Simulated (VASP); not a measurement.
# SrPd5 (P6/mmm) in VASP: a series of runs, part 2 of 2

VASP 6.6.1. Earlier steps stand in the parts before.

## Step 4: Single point, PBEsol (19.16 Å³/atom)

This run uses another cell than the first one, of 19.16 Å³/atom.

Input file INCAR:

```
SYSTEM = SrPd5
PREC     = Accurate       ! precision mode
ENCUT    = 520            ! plane-wave cutoff, eV
EDIFF    = 1E-6           ! SCF threshold, eV
ISMEAR   = 0              ! smearing method
SIGMA    = 0.1            ! smearing width, eV
LREAL    = .False.        ! projectors in reciprocal space
LASPH    = .True.         ! aspherical terms in the spheres
NELM     = 100            ! most SCF steps
ALGO     = Fast           ! electronic algorithm
ISIF     = 2              ! what is computed and relaxed
LWAVE    = .False.        ! write WAVECAR
LCHARG   = .True.         ! write CHGCAR
GGA      = PS             ! functional
LELF     = .True.         ! ELF
LVHAR    = .True.       
NBANDS   = 39             ! bands
```

Input file KPOINTS:

```
regular mesh
0
Gamma
  12 12 8
  0 0 0
```

Input file POSCAR:

```
SrPd5
1.0
    5.4867751056      0.0000000000      0.0000000000
   -2.7433875528      4.7516866263      0.0000000000
    0.0000000000      0.0000000000      4.4089013884
Sr Pd
1 5
Direct
    0.0000000000      0.0000000000      0.0000000000
    0.3333333333      0.6666666667      0.0000000000
    0.6666666667      0.3333333333      0.0000000000
    0.5000000000      0.0000000000      0.5000000000
    0.5000000000      0.5000000000      0.5000000000
    0.0000000000      0.5000000000      0.5000000000
```

Potentials or basis: VASP PAW PBE potentials, release 64 (Sr_sv, Pd).

On the command line:

```sh
cat potpaw_PBE.64/Sr_sv/POTCAR potpaw_PBE.64/Pd/POTCAR > POTCAR
mpirun -np 1 vasp_std > vasp.out
```

OUTCAR:

```text
SYSTEM = SrPd5
   PREC = Accurate
   ENCUT = 520
   EDIFF = 1E-6
   ISMEAR = 0
   LREAL = .False.
   LASPH = .True.
   NELM = 100
   ISIF = 2
   GGA = PS

 ion  position               nearest neighbor table
   1  0.000  0.000  0.000-   2 3.17   3 3.17   2 3.17   3 3.17   3 3.17   2 3.17   5 3.52   6 3.52
                             5 3.52   6 3.52   6 3.52   6 3.52   5 3.52   5 3.52   4 3.52   4 3.52
   2  0.333  0.667  0.000-   4 2.71   4 2.71   6 2.71   6 2.71   5 2.71   5 2.71   3 3.17   1 3.17
                             3 3.17   1 3.17   1 3.17   3 3.17
   3  0.667  0.333  0.000-   4 2.71   4 2.71   6 2.71   6 2.71   5 2.71   5 2.71   2 3.17   1 3.17
                             2 3.17   1 3.17   1 3.17   2 3.17
   4  0.500  0.000  0.500-   2 2.71   3 2.71   2 2.71   3 2.71   5 2.74   6 2.74   5 2.74   6 2.74
                             1 3.52   1 3.52   1 3.52   1 3.52
   5  0.500  0.500  0.500-   2 2.71   3 2.71   2 2.71   3 2.71   4 2.74   4 2.74   6 2.74   6 2.74
                             1 3.52   1 3.52   1 3.52   1 3.52
   6  0.000  0.500  0.500-   2 2.71   3 2.71   2 2.71   3 2.71   4 2.74   4 2.74   5 2.74   5 2.74
                             1 3.52   1 3.52   1 3.52   1 3.52

  LATTYP: Found a hexagonal cell.
 ALAT       =     5.4867751056
 C/A-ratio  =     0.8035505928

  Lattice vectors:

 A1 = (   5.4867751056,   0.0000000000,   0.0000000000)
 A2 = (  -2.7433875528,   4.7516866263,   0.0000000000)
 A3 = (   0.0000000000,   0.0000000000,   4.4089013884)

Analysis of symmetry for initial positions (statically):
=====================================================================
 Subroutine PRICEL returns:
 Original cell was already a primitive cell.

 Routine SETGRP: Setting up the symmetry group for a
 hexagonal supercell.

 Subroutine GETGRP returns: Found 24 space group operations
 (whereof 24 operations were pure point group operations)
 out of a pool of 24 trial point group operations.

The static configuration has the point symmetry D_6h.

Analysis of symmetry for dynamics (positions and initial velocities):
=====================================================================
 Subroutine PRICEL returns:
 Original cell was already a primitive cell.

 Routine SETGRP: Setting up the symmetry group for a
 hexagonal supercell.

 Subroutine GETGRP returns: Found 24 space group operations
 (whereof 24 operations were pure point group operations)
 out of a pool of 24 trial point group operations.

The dynamic configuration has the point symmetry D_6h.

 Subroutine INISYM returns: Found 24 space group operations
 (whereof 24 operations are pure point group operations),
 and found     1 'primitive' translations

----------------------------------------------------------------------------------------

                                     Primitive cell

  volume of cell :     114.9464

  direct lattice vectors                    reciprocal lattice vectors
     5.486775106  0.000000000  0.000000000     0.182256422  0.105225794  0.000000000
    -2.743387553  4.751686626  0.000000000     0.000000000  0.210451589  0.000000000
     0.000000000  0.000000000  4.408901388     0.000000000  0.000000000  0.226813873

[... 49 lines left out ...]
  0.083333  0.000000  0.000000      6.000000
  0.166667 -0.000000  0.000000      6.000000
  0.250000  0.000000  0.000000      6.000000
  0.333333  0.000000  0.000000      6.000000
  0.416667  0.000000  0.000000      6.000000
[... 16 lines left out ...]
  0.250000  0.000000  0.125000     12.000000
  0.333333  0.000000  0.125000     12.000000
 [... further k-points ...]
   k-points           NKPTS =     95   k-points in BZ     NKDIM =     95   number of bands    NBANDS=     39
   number of dos      NEDOS =    301   number of ions     NIONS =      6
   total plane-waves  NPLWV =  63504
   dimension x,y,z NGX =    42 NGY =   42 NGZ =   36
   dimension x,y,z NGXF=    84 NGYF=   84 NGZF=   72
   ions per type =               1   5
   NGX,Y,Z   is equivalent  to a cutoff of  12.73, 12.73, 13.57 a.u.
   NGXF,Y,Z  is equivalent  to a cutoff of  25.45, 25.45, 27.15 a.u.
 SYSTEM =  SrPd5
   PREC   = accura    normal or accurate (medium, high low for compatibility)
   ISTART =      0    job   : 0-new  1-cont  2-samecut
   ICHARG =      2    charge: 1-file 2-atom 10-const
   ISPIN  =      1    spin polarized calculation?
   LNONCOLLINEAR =      F non collinear calculations
   LSORBIT =      F    spin-orbit coupling
   LASPH  =      T    aspherical Exc in radial PAW
   ENCUT  =  520.0 eV  38.22 Ry    6.18 a.u.  10.20 10.20  8.20*2*pi/ulx,y,z
   NELM   =    100;   NELMIN=  2; NELMDL= -5     # of ELM steps
   EDIFF  = 0.1E-05   stopping-criterion for ELM
   LREAL  =      F    real-space projection
   EDIFFG = 0.1E-04   stopping-criterion for IOM
   NSW    =      0    number of steps for IOM
   IBRION =     -1    ionic relax: 0-MD 1-quasi-New 2-CG
   NFREE  =      0    steps in history (QN), initial steepest desc. (CG)
   ISIF   =      2    stress and relaxation
   ISYM   =      2    0-nonsym 1-usesym 2-fastsym
   POTIM  = 0.5000    time-step for ionic-motion
   TEBEG  =    0.0;   TEEND  =   0.0 temperature during run
   PSTRESS=    0.0 pullay stress
   NELECT =      60.0000    total number of electrons
   NUPDOWN=      -1.0000    fix difference up-down
   EMIN   =  10.00;   EMAX   =-10.00  energy-range for DOS
   EFERMI =   0.00;   METHOD = LEGACY
   ISMEAR =     0;   SIGMA  =   0.10  broadening in eV -4-tet -1-fermi 0-gaus
   EFERMI_NEDOS =   21; number of points for ismear=-14 and -15
   IALGO  =     68    algorithm
   IMIX   =      4    mixing-type and parameters
     AMIX     =   0.40;   BMIX     =  1.00
     AMIX_MAG =   1.60;   BMIX_MAG =  1.00
  volume/ion in A,a.u.               =      19.16       129.28
  Fermi-wavevector in a.u.,A,eV,Ry     =   1.318136  2.490915 23.639875  1.737482
  Thomas-Fermi vector in A             =   2.448127
   LORBIT       =      0    0 simple, 1 ext, 2 COOP (PROOUT), +10 PAW based schemes
   GGA     = PS    functional components
   LHFCALC =     F    Hartree Fock is set to
   AEXX    =    0.0000 exact exchange contribution
   IVDW    =     0    specifies the selected vdW correction
   LEPSILON=     F    determine dielectric tensor
   LRPA    =     F    only Hartree local field effects (RPA)
 non-spin polarized calculation
 RMM-DIIS sequential band-by-band and
 Gauss-broadening in eV      SIGMA  =   0.10
  energy-cutoff  :      520.00
  volume of cell :      114.95
 maximum number of plane-waves:      3131
 NGX is ok and might be reduce to    42
   NGX = 21   NGY = 21   NGZ = 17

 number of electron      59.9999990 magnetization

 Free energy of the ion-electron system (eV)
  ---------------------------------------------------
  ext. energy  EPLUGINS =         0.00000000
  ---------------------------------------------------
  free energy    TOTEN  =       -33.56926286 eV

  energy without entropy =      -33.54427373  energy(sigma->0) =      -33.55676829

 E-fermi :   6.4104     XC(G=0): -11.6393

 val. band max:        6.4072257484   @ k =   0.0833   0.0833   0.0000
 cond. band min:       6.4230569015   @ k =   0.0000   0.0000   0.1250
 fundamental gap:      0.0158311531
 Fermi energy:         6.4104345138

 k-point     1 :       0.0000    0.0000    0.0000
  band No.  band energies     occupation
      1     -27.8705      2.00000
      2      -9.9590      2.00000
      3      -9.9590      2.00000
      4      -9.9312      2.00000
      5       0.1455      2.00000
      6       1.5911      2.00000
[... 997 lines left out ...]
     38      12.2605      0.00000
     39      13.1517      0.00000

 [... further k-points ...]

------------------------ aborting loop because EDIFF is reached ----------------------------------------

  FORCE on cell =-STRESS in cart. coord.  units (eV):
  Direction    XX          YY          ZZ          XY          YZ          ZX
  --------------------------------------------------------------------------------------
  -------------------------------------------------------------------------------------
  Total       -4.6083728     -4.6083728     -4.7332331      0.0000000      0.0000000      0.0000000
  in kB      -64.2336869    -64.2336869    -65.9740491      0.0000000      0.0000000      0.0000000
  external PRESSURE =     -64.8138076 kB  Pullay stress =       0.0000000 kB

 VOLUME and BASIS-vectors are now :
 -----------------------------------------------------------------------------
  energy-cutoff  :      520.00
  volume of cell :      114.95
      direct lattice vectors                 reciprocal lattice vectors
     5.486775106  0.000000000  0.000000000     0.182256422  0.105225794  0.000000000
    -2.743387553  4.751686626  0.000000000     0.000000000  0.210451589  0.000000000
     0.000000000  0.000000000  4.408901388     0.000000000  0.000000000  0.226813873

 POSITION                                       TOTAL-FORCE (eV/Angst)
 -----------------------------------------------------------------------------------
      0.00000      0.00000      0.00000        -0.000000      0.000000      0.000000
     -0.00000      3.16779      0.00000        -0.000000      0.000000      0.000000
      2.74339      1.58390      0.00000         0.000000      0.000000     -0.000000
      2.74339      0.00000      2.20445        -0.000000      0.000000      0.000000
      1.37169      2.37584      2.20445         0.000000      0.000000      0.000000
     -1.37169      2.37584      2.20445         0.000000      0.000000      0.000000
 -----------------------------------------------------------------------------------
    total drift:                               -0.000000     -0.000000      0.000000

  FREE ENERGIE OF THE ION-ELECTRON SYSTEM (eV)
  ---------------------------------------------------
  free  energy   TOTEN  =       -33.5692628565 eV

  energy  without entropy=      -33.5442737326  energy(sigma->0) =      -33.55676829
```

Run time: 5.4 min. Hardware: 1 thread of Intel Xeon 6975P-C (Granite Rapids), shared host; peak memory 0.49 GiB.

What came out:

* Free energy: -33.5693 eV
* Pressure: -6.5 GPa
* Band gap on the k mesh: zero (bands 30 and 31 overlap by 0.65 eV)

Stress tensor (GPa, compression positive):
```
-6.42  0.00  0.00
 0.00 -6.42  0.00
 0.00  0.00 -6.60
```

Caveat: the cell stands under tension; the PAW data sets were made with another functional, which shifts forces and pressure a little.

## Step 5: Overview

| cell | further INCAR settings | gap on the mesh (eV) | pressure (GPa) |
| --- | --- | --- | --- |
| a = 5.362, b = 5.362, c = 4.355 Å, angles 90.0, 90.0, 120.0°, 6 atoms | ALGO = Fast; EDIFF = 1e-06; NBANDS = 39 | none | -0.1 |
| a = 5.425, b = 5.425, c = 4.382 Å, angles 90.0, 90.0, 120.0°, 6 atoms | ALGO = Fast; EDIFF = 1e-07; NBANDS = 39 | none | -3.6 |
| a = 5.487, b = 5.487, c = 4.409 Å, angles 90.0, 90.0, 120.0°, 6 atoms | ALGO = Fast; EDIFF = 1e-06; NBANDS = 39 | none | -6.5 |

Alike in all rows: task single point; level PBEsol; potentials or basis VASP PAW PBE potentials, release 64 (Sr_sv, Pd); no spin polarisation; k mesh 12 × 12 × 8; cutoff (eV) 520; smearing gaussian 0.1 eV.

Caveats: the PAW data sets were made with another functional, which shifts forces and pressure a little; the cell stands under tension (at least some runs).

Total energies depend on the potentials used, so only differences within one code and one set of settings carry meaning.

The gap in the log of VASP goes by the Fermi energy; the results here count the filled bands.